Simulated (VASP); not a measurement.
# HgPt3 (Pm-3m) in VASP: further runs

HgPt3 is run at these levels: PBEsol+D3(BJ); tasks: single point.

Everything below comes from runs of VASP 6.6.1. Logs are shortened: lines on timing, memory, paths and dates and some standing lists are left out, and cuts for length are marked.

## Step 1: The cell of the first run

Symmetry: Pm-3m, No. 221, cubic system. Conventional cell: a = 4.073 Å, b = 4.073 Å, c = 4.073 Å, α = 90.00°, β = 90.00°, γ = 90.00°. Hg (site symmetry m-3m) has 12 Pt at 2.88 Å within 3.8 Å. Pt (site symmetry 4/mmm) has 4 Hg at 2.88 Å and 8 Pt at 2.88 Å within 3.8 Å.

## Step 2: Single point, PBEsol+D3(BJ)

INCAR

```
PREC = Accurate ; ENCUT = 500
EDIFF = 1E-6 ; ISMEAR = 1
SIGMA = 0.1 ; LREAL = F
LASPH = T ; NELM = 120
ALGO = Normal ; ISIF = 2
LWAVE = F ; LCHARG = F
GGA = PS ; IVDW = 12
NBANDS = 29 ; GGA_COMPAT = F
```

KPOINTS

```
Automatic mesh
0
Gamma
  2 2 2
```

POSCAR

```
HgPt3
1.0
    4.0726000000      0.0000000000      0.0000000000
    0.0000000000      4.0726000000      0.0000000000
    0.0000000000      0.0000000000      4.0726000000
Hg Pt
1 3
Direct
    0.0000000000      0.0000000000      0.0000000000
    0.0000000000      0.5000000000      0.5000000000
    0.5000000000      0.5000000000      0.0000000000
    0.5000000000      0.0000000000      0.5000000000
```

Potentials or basis: VASP PAW PBE potentials, release 64 (Hg, Pt).

Launch:

```bash
$ cat potpaw_PBE.64/Hg/POTCAR potpaw_PBE.64/Pt/POTCAR > POTCAR
$ mpirun -np 1 vasp_std > vasp.out
```

OUTCAR:

```text
PREC = Accurate
   ENCUT = 500
   EDIFF = 1E-6
   ISMEAR = 1
   LREAL = F
   LASPH = T
   NELM = 120
   ISIF = 2
   GGA = PS
   IVDW = 12
 IVDW          = 12

 ion  position               nearest neighbor table
   1  0.000  0.000  0.000-   2 2.88   3 2.88   4 2.88   2 2.88   4 2.88   2 2.88   3 2.88   2 2.88
                             3 2.88   4 2.88   4 2.88   3 2.88
   2  0.000  0.500  0.500-   1 2.88   3 2.88   4 2.88   1 2.88   3 2.88   1 2.88   4 2.88   1 2.88
                             3 2.88   4 2.88   3 2.88   4 2.88
   3  0.500  0.500  0.000-   1 2.88   2 2.88   4 2.88   2 2.88   4 2.88   1 2.88   4 2.88   4 2.88
                             1 2.88   2 2.88   2 2.88   1 2.88
   4  0.500  0.000  0.500-   1 2.88   2 2.88   3 2.88   1 2.88   3 2.88   2 2.88   3 2.88   3 2.88
                             1 2.88   2 2.88   1 2.88   2 2.88

  LATTYP: Found a simple cubic cell.
 ALAT       =     4.0726000000

  Lattice vectors:

 A1 = (   4.0726000000,   0.0000000000,   0.0000000000)
 A2 = (   0.0000000000,   4.0726000000,   0.0000000000)
 A3 = (   0.0000000000,   0.0000000000,   4.0726000000)

Analysis of symmetry for initial positions (statically):
=====================================================================
 Subroutine PRICEL returns:
 Original cell was already a primitive cell.

 Routine SETGRP: Setting up the symmetry group for a
 simple cubic supercell.

 Subroutine GETGRP returns: Found 48 space group operations
 (whereof 48 operations were pure point group operations)
 out of a pool of 48 trial point group operations.

The static configuration has the point symmetry O_h .

Analysis of symmetry for dynamics (positions and initial velocities):
=====================================================================
 Subroutine PRICEL returns:
 Original cell was already a primitive cell.

 Routine SETGRP: Setting up the symmetry group for a
 simple cubic supercell.

 Subroutine GETGRP returns: Found 48 space group operations
 (whereof 48 operations were pure point group operations)
 out of a pool of 48 trial point group operations.

The dynamic configuration has the point symmetry O_h .

 Subroutine INISYM returns: Found 48 space group operations
 (whereof 48 operations are pure point group operations),
 and found     1 'primitive' translations

----------------------------------------------------------------------------------------

                                     Primitive cell

  volume of cell :      67.5484

  direct lattice vectors                    reciprocal lattice vectors
     4.072600000  0.000000000  0.000000000     0.245543388  0.000000000  0.000000000
     0.000000000  4.072600000  0.000000000     0.000000000  0.245543388  0.000000000
     0.000000000  0.000000000  4.072600000     0.000000000  0.000000000  0.245543388

  length of vectors
     4.072600000  4.072600000  4.072600000     0.245543388  0.245543388  0.245543388

  position of ions in fractional coordinates (direct lattice)
     0.000000000  0.000000000  0.000000000
     0.000000000  0.500000000  0.500000000
     0.500000000  0.500000000  0.000000000
     0.500000000  0.000000000  0.500000000

  ion indices of the primitive-cell ions
   primitive index   ion index
                 1           1
                 2           2
                 3           3
                 4           4

----------------------------------------------------------------------------------------

 KPOINTS: Automatic mesh

Automatic generation of k-mesh.
 Grid dimensions read from file:
 generate k-points for:    2    2    2

 Generating k-lattice:

  Cartesian coordinates                     Fractional coordinates (reciprocal lattice)
     0.122771694  0.000000000  0.000000000     0.500000000  0.000000000  0.000000000
     0.000000000  0.122771694  0.000000000     0.000000000  0.500000000  0.000000000
     0.000000000  0.000000000  0.122771694     0.000000000  0.000000000  0.500000000

  Length of vectors
     0.122771694  0.122771694  0.122771694

  Shift w.r.t. Gamma in fractional coordinates (k-lattice)
     0.000000000  0.000000000  0.000000000

 Subroutine IBZKPT returns following result:
 ===========================================

 Found      4 irreducible k-points:

 Following reciprocal coordinates:
            Coordinates               Weight
  0.000000  0.000000  0.000000      1.000000
  0.500000  0.000000  0.000000      3.000000
  0.500000  0.500000  0.000000      3.000000
  0.500000  0.500000  0.500000      1.000000
   k-points           NKPTS =      4   k-points in BZ     NKDIM =      4   number of bands    NBANDS=     29
   number of dos      NEDOS =    301   number of ions     NIONS =      4
   total plane-waves  NPLWV =  27000
   dimension x,y,z NGX =    30 NGY =   30 NGZ =   30
   dimension x,y,z NGXF=    60 NGYF=   60 NGZF=   60
   ions per type =               1   3
   NGX,Y,Z   is equivalent  to a cutoff of  12.25, 12.25, 12.25 a.u.
   NGXF,Y,Z  is equivalent  to a cutoff of  24.49, 24.49, 24.49 a.u.
 SYSTEM =  unknown system
   PREC   = accura    normal or accurate (medium, high low for compatibility)
   ISTART =      0    job   : 0-new  1-cont  2-samecut
   ICHARG =      2    charge: 1-file 2-atom 10-const
   ISPIN  =      1    spin polarized calculation?
   LNONCOLLINEAR =      F non collinear calculations
   LSORBIT =      F    spin-orbit coupling
   LASPH  =      T    aspherical Exc in radial PAW
   ENCUT  =  500.0 eV  36.75 Ry    6.06 a.u.   7.43  7.43  7.43*2*pi/ulx,y,z
   NELM   =    120;   NELMIN=  2; NELMDL= -5     # of ELM steps
   EDIFF  = 0.1E-05   stopping-criterion for ELM
   LREAL  =      F    real-space projection
   EDIFFG = 0.1E-04   stopping-criterion for IOM
   NSW    =      0    number of steps for IOM
   IBRION =     -1    ionic relax: 0-MD 1-quasi-New 2-CG
   NFREE  =      0    steps in history (QN), initial steepest desc. (CG)
   ISIF   =      2    stress and relaxation
   ISYM   =      2    0-nonsym 1-usesym 2-fastsym
   POTIM  = 0.5000    time-step for ionic-motion
   TEBEG  =    0.0;   TEEND  =   0.0 temperature during run
   PSTRESS=    0.0 pullay stress
   NELECT =      42.0000    total number of electrons
   NUPDOWN=      -1.0000    fix difference up-down
   EMIN   =  10.00;   EMAX   =-10.00  energy-range for DOS
   EFERMI =   0.00;   METHOD = LEGACY
   ISMEAR =     1;   SIGMA  =   0.10  broadening in eV -4-tet -1-fermi 0-gaus
   EFERMI_NEDOS =   21; number of points for ismear=-14 and -15
   IALGO  =     38    algorithm
   IMIX   =      4    mixing-type and parameters
     AMIX     =   0.40;   BMIX     =  1.00
     AMIX_MAG =   1.60;   BMIX_MAG =  1.00
  volume/ion in A,a.u.               =      16.89       113.96
  Fermi-wavevector in a.u.,A,eV,Ry     =   1.397289  2.640493 26.564231  1.952416
  Thomas-Fermi vector in A             =   2.520560
   LORBIT       =      0    0 simple, 1 ext, 2 COOP (PROOUT), +10 PAW based schemes
   GGA     = PS    functional components
   LHFCALC =     F    Hartree Fock is set to
   AEXX    =    0.0000 exact exchange contribution
   IVDW    =    12    specifies the selected vdW correction
   LEPSILON=     F    determine dielectric tensor
   LRPA    =     F    only Hartree local field effects (RPA)
 non-spin polarized calculation
 Methfessel and Paxton  Order N= 1 SIGMA  =   0.10
  energy-cutoff  :      500.00
  volume of cell :       67.55
 maximum number of plane-waves:      1743
 NGX is ok and might be reduce to    30
   NGX = 15   NGY = 15   NGZ = 15

 number of electron      41.9999986 magnetization

 Free energy of the ion-electron system (eV)
  ---------------------------------------------------
  ext. energy  EPLUGINS =         0.00000000
  ---------------------------------------------------
  free energy    TOTEN  =       -20.89379544 eV

  energy without entropy =      -20.90289838  energy(sigma->0) =      -20.89682975

 E-fermi :   8.1032     XC(G=0): -12.9736

 val. band max:        7.9206530609   @ k =   0.0000   0.0000   0.0000
 cond. band min:       8.1716525589   @ k =   0.5000   0.5000   0.0000
 fundamental gap:      0.2509994980
 Fermi energy:         8.1032479844

 k-point     1 :       0.0000    0.0000    0.0000
  band No.  band energies     occupation
      1      -1.7313      2.00000
      2       0.2416      2.00000
      3       0.2416      2.00000
      4       0.6138      2.00000
      5       0.6138      2.00000
      6       0.6138      2.00000
      7       1.8126      2.00000
      8       3.6798      2.00000
      9       3.6798      2.00000
     10       3.6798      2.00000
     11       4.8045      2.00000
     12       4.8045      2.00000
     13       6.7313      2.00000
     14       6.7313      2.00000
     15       6.7313      2.00000
     16       7.1941      2.00000
     17       7.1941      2.00000
     18       7.9207      2.02691
     19       8.2040     -0.05180
     20       8.2040     -0.05182
     21       8.2040     -0.05182
     22       9.2736     -0.00000
     23       9.2736     -0.00000
     24       9.2736     -0.00000
     25      13.6912      0.00000
     26      15.0571      0.00000
     27      15.0571      0.00000
     28      18.0441      0.00000
     29      18.0441      0.00000

 k-point     2 :       0.5000    0.0000    0.0000
  band No.  band energies     occupation
      1       0.2091      2.00000
      2       0.7927      2.00000
      3       0.8755      2.00000
      4       1.1431      2.00000
      5       1.2000      2.00000
      6       1.2000      2.00000
      7       2.0860      2.00000
      8       3.1038      2.00000
      9       3.3328      2.00000
     10       3.9165      2.00000
     11       3.9165      2.00000
     12       5.1418      2.00000
     13       5.1418      2.00000
     14       5.3386      2.00000
     15       5.6049      2.00000
     16       5.8389      2.00000
     17       6.0633      2.00000
     18       6.0633      2.00000
     19       6.2530      2.00000
     20       6.5943      2.00000
     21       7.1719      2.00000
     22       8.2067     -0.05673
     23      12.5570      0.00000
     24      14.1689      0.00000
     25      14.7740      0.00000
     26      14.7740      0.00000
     27      14.9285      0.00000
     28      14.9285      0.00000
     29      17.8513      0.00000

 k-point     3 :       0.5000    0.5000    0.0000
  band No.  band energies     occupation
      1       0.5851      2.00000
      2       1.1281      2.00000
      3       1.1851      2.00000
      4       1.1851      2.00000
      5       1.6708      2.00000
      6       1.9722      2.00000
      7       2.6362      2.00000
      8       2.6362      2.00000
      9       3.8117      2.00000
     10       3.9501      2.00000
     11       4.1237      2.00000
     12       4.2672      2.00000
     13       4.2672      2.00000
     14       5.3329      2.00000
     15       5.3329      2.00000
     16       5.7708      2.00000
     17       5.7708      2.00000
     18       5.7937      2.00000
     19       6.3832      2.00000
     20       6.4795      2.00000
     21       7.6175      2.00000
     22       8.1717      0.09164
     23       9.3494     -0.00000
     24       9.3494     -0.00000
     25      16.1237      0.00000
     26      17.3959      0.00000
     27      17.3959      0.00000
     28      17.6760      0.00000
     29      18.4383      0.00000

 k-point     4 :       0.5000    0.5000    0.5000
  band No.  band energies     occupation
      1       0.1906      2.00000
      2       0.1906      2.00000
      3       0.1906      2.00000
      4       0.9367      2.00000
      5       1.4451      2.00000
      6       1.4451      2.00000
      7       3.4156      2.00000
      8       3.4156      2.00000
      9       3.4156      2.00000
     10       4.6585      2.00000
     11       4.6585      2.00000
     12       4.6585      2.00000
     13       6.6001      2.00000
     14       6.6001      2.00000
     15       6.6001      2.00000
     16       6.9140      2.00000
     17       6.9140      2.00000
     18       7.1507      2.00000
     19       7.1507      2.00000
     20       7.1507      2.00000
     21       7.8076      2.00024
     22       7.8829      2.00785
     23       7.8829      2.00785
     24       7.8829      2.00785
     25      11.2415      0.00000
     26      12.2599      0.00000
     27      12.2599      0.00000
     28      12.2599      0.00000
     29      22.2987      0.00000

------------------------ aborting loop because EDIFF is reached ----------------------------------------

 Edisp (eV)   -2.59818

 E8    (eV) :    -1.7738

  FORCE on cell =-STRESS in cart. coord.  units (eV):
  Direction    XX          YY          ZZ          XY          YZ          ZX
  --------------------------------------------------------------------------------------
  -------------------------------------------------------------------------------------
  Total      -7.70998    -7.70998    -7.70998    -0.00000    -0.00000     0.00000
  in kB    -182.87246  -182.87246  -182.87246    -0.00000    -0.00000     0.00000
  external pressure =     -182.87 kB  Pullay stress =        0.00 kB

 VOLUME and BASIS-vectors are now :
 -----------------------------------------------------------------------------
  energy-cutoff  :      500.00
  volume of cell :       67.55
      direct lattice vectors                 reciprocal lattice vectors
     4.072600000  0.000000000  0.000000000     0.245543388  0.000000000  0.000000000
     0.000000000  4.072600000  0.000000000     0.000000000  0.245543388  0.000000000
     0.000000000  0.000000000  4.072600000     0.000000000  0.000000000  0.245543388

 POSITION                                       TOTAL-FORCE (eV/Angst)
 -----------------------------------------------------------------------------------
      0.00000      0.00000      0.00000         0.000000      0.000000      0.000000
      0.00000      2.03630      2.03630         0.000000      0.000000      0.000000
      2.03630      2.03630      0.00000         0.000000      0.000000      0.000000
      2.03630      0.00000      2.03630         0.000000      0.000000      0.000000
 -----------------------------------------------------------------------------------
    total drift:                                0.000000      0.000000     -0.000000

  FREE ENERGIE OF THE ION-ELECTRON SYSTEM (eV)
  ---------------------------------------------------
  free  energy   TOTEN  =       -23.4919720270 eV

  energy  without entropy=      -23.5010749680  energy(sigma->0) =      -23.49500634
```

Run time: 16 s. Hardware: 1 thread of Intel Xeon 8259CL, shared host; peak memory 0.17 GiB.

Results:

```yaml
Free_energy: -23.4920 eV
Pressure: -18.3 GPa
Band_gap_on_the_k_mesh: zero (band 21 reaches 8.20 eV, above the bottom of band 22 at 7.88 eV)
Dispersion_energy_per_atom: -0.650 eV
```

Caveat: the k points lie up to 0.77 Å⁻¹ apart; three body term missing; the PAW data sets were made with another functional, which shifts forces and pressure a little; spin-orbit coupling is left out, which moves the levels of the heavy elements; pairwise dispersion overbinds metals, which lowers pressure and volume.

## Step 3: Single point, PBEsol+D3(BJ)

INCAR

```
PREC = Accurate ; ENCUT = 500
EDIFF = 1E-6 ; ISMEAR = 1
SIGMA = 0.1 ; LREAL = False
LASPH = True ; NELM = 120
ALGO = Normal ; ISIF = 2
LWAVE = False ; LCHARG = False
GGA = PS ; IVDW = 12
NBANDS = 29 ; GGA_COMPAT = False
```

KPOINTS

```
Automatic mesh
0
Gamma
  3 3 3
```

POSCAR is that of step 2.

Potentials or basis: VASP PAW PBE potentials, release 64 (Hg, Pt).

Launch:

```bash
$ cat potpaw_PBE.64/Hg/POTCAR potpaw_PBE.64/Pt/POTCAR > POTCAR
$ mpirun -np 1 vasp_std > vasp.out
```

Wall time 16 s (1 thread of Intel Xeon 8259CL, shared host); peak memory 0.18 GiB.

Results (log left out):

| Property | Result |
| --- | --- |
| Free energy | -23.9626 eV |
| Pressure | -15.9 GPa |
| Band gap on the k mesh | zero (band 21 reaches 8.57 eV, above the bottom of band 22 at 8.31 eV) |
| Dispersion energy per atom | -0.650 eV |

Levels at points of the mesh, in eV from the Fermi level:
| k point | band 19 | band 20 | band 21 | band 22 | band 23 | band 24 |
| --- | --- | --- | --- | --- | --- | --- |
| (0.00, 0.00, 0.00) | 0.27 | 0.27 | 0.27 | 0.98 | 0.98 | 0.98 |

Caveat: the k points lie up to 0.51 Å⁻¹ apart; three body term missing; the PAW data sets were made with another functional, which shifts forces and pressure a little; spin-orbit coupling is left out, which moves the levels of the heavy elements; pairwise dispersion overbinds metals, which lowers pressure and volume.

## Step 4: Single point, PBEsol+D3(BJ)

INCAR

```
SYSTEM = HgPt3
ALGO = Normal ; EDIFF = 1E-6
ENCUT = 500 ; GGA = PS
GGA_COMPAT = .FALSE. ; ISIF = 2
ISMEAR = 1 ; IVDW = 12
LASPH = .TRUE. ; LCHARG = .TRUE.
LELF = .TRUE. ; LREAL = .FALSE.
LVHAR = .TRUE. ; LWAVE = .FALSE.
NBANDS = 29 ; NELM = 120
PREC = Accurate ; SIGMA = 0.1
```

KPOINTS

```
k-points
0
G
  4 4 4
  0 0 0
```

POSCAR is that of step 3.

Launch:

```bash
$ cat potpaw_PBE.64/Hg/POTCAR potpaw_PBE.64/Pt/POTCAR > POTCAR
$ mpirun -np 1 vasp_std > vasp.out
```

Wall time 37 s (1 thread of Intel Xeon 8259CL, shared host); peak memory 0.18 GiB.

The run converged. Its results:

```yaml
Free_energy: -23.8715 eV
Pressure: -16.7 GPa
Band_gap_on_the_k_mesh: zero (band 21 reaches 8.49 eV, above the bottom of band 22 at 7.59 eV)
Dispersion_energy_per_atom: -0.650 eV
```

Levels at points of the mesh, in eV from the Fermi level:
```csv
k point,band 17,band 18,band 19,band 20,band 21,band 22,band 23,band 24,band 25,band 26
"(0.00, 0.00, 0.00)",-0.44,0.18,0.63,0.63,0.63,1.41,1.41,1.41,5.82,7.29
"(0.50, 0.00, 0.00)",-1.61,-1.61,-1.50,-1.19,-0.47,0.63,4.67,6.41,6.91,6.91
"(0.50, 0.50, 0.00)",-1.90,-1.90,-1.25,-1.22,-0.19,0.37,1.69,1.69,8.20,9.54
"(0.50, 0.50, 0.50)",-0.83,-0.77,-0.77,-0.77,0.07,0.23,0.23,0.23,3.39,4.55
```

Caveat: the k points lie up to 0.39 Å⁻¹ apart; three body term missing; the PAW data sets were made with another functional, which shifts forces and pressure a little; spin-orbit coupling is left out, which moves the levels of the heavy elements; pairwise dispersion overbinds metals, which lowers pressure and volume.

## Step 5: Single point, PBEsol+D3(BJ)

INCAR

```
  PREC = Accurate
  ENCUT = 500
  EDIFF = 1E-6
  ISMEAR = 1
  SIGMA = 0.1
  LREAL = F
  LASPH = T
  NELM = 120
  ALGO = Normal
  ISIF = 2
  LWAVE = F
  LCHARG = F
  GGA = PS
  IVDW = 12
  NBANDS = 29
  GGA_COMPAT = F
```

KPOINTS

```
Automatic mesh
0
Gamma
  5 5 5
```

POSCAR is that of step 4.

Launch:

```bash
$ cat potpaw_PBE.64/Hg/POTCAR potpaw_PBE.64/Pt/POTCAR > POTCAR
$ mpirun -np 1 vasp_std > vasp.out
```

Wall time 29 s (1 thread of Intel Xeon 8259CL, shared host); peak memory 0.18 GiB.

Results (log left out):

```yaml
Free_energy: -23.7938 eV
Pressure: -16.3 GPa
Band_gap_on_the_k_mesh: zero (band 21 reaches 8.51 eV, above the bottom of band 22 at 7.90 eV)
Dispersion_energy_per_atom: -0.650 eV
```

Levels at points of the mesh, in eV from the Fermi level:
| k point | band 18 | band 19 | band 20 | band 21 | band 22 | band 23 | band 24 | band 25 |
| --- | --- | --- | --- | --- | --- | --- | --- | --- |
| (0.00, 0.00, 0.00) | 0.11 | 0.54 | 0.54 | 0.54 | 1.30 | 1.30 | 1.30 | 5.71 |

Caveat: three body term missing; the PAW data sets were made with another functional, which shifts forces and pressure a little; spin-orbit coupling is left out, which moves the levels of the heavy elements; pairwise dispersion overbinds metals, which lowers pressure and volume.

## Step 6: Summary

```tsv
k mesh	gap on the mesh (eV)	pressure (GPa)
2 × 2 × 2	none	-18.3
3 × 3 × 3	none	-15.9
4 × 4 × 4	none	-16.7
5 × 5 × 5	none	-16.3
```

Alike in all rows: task single point; level PBEsol+D3(BJ); potentials or basis VASP PAW PBE potentials, release 64 (Hg, Pt); no spin polarisation; cell as given; cutoff (eV) 500; smearing methfessel-paxton 0.1 eV.

Caveats: some runs use coarse meshes; three body term missing; the PAW data sets were made with another functional, which shifts forces and pressure a little; spin-orbit coupling is left out, which moves the levels of the heavy elements; pairwise dispersion overbinds metals, which lowers pressure and volume.

Total energies depend on the potentials used, so only differences within one code and one set of settings carry meaning.
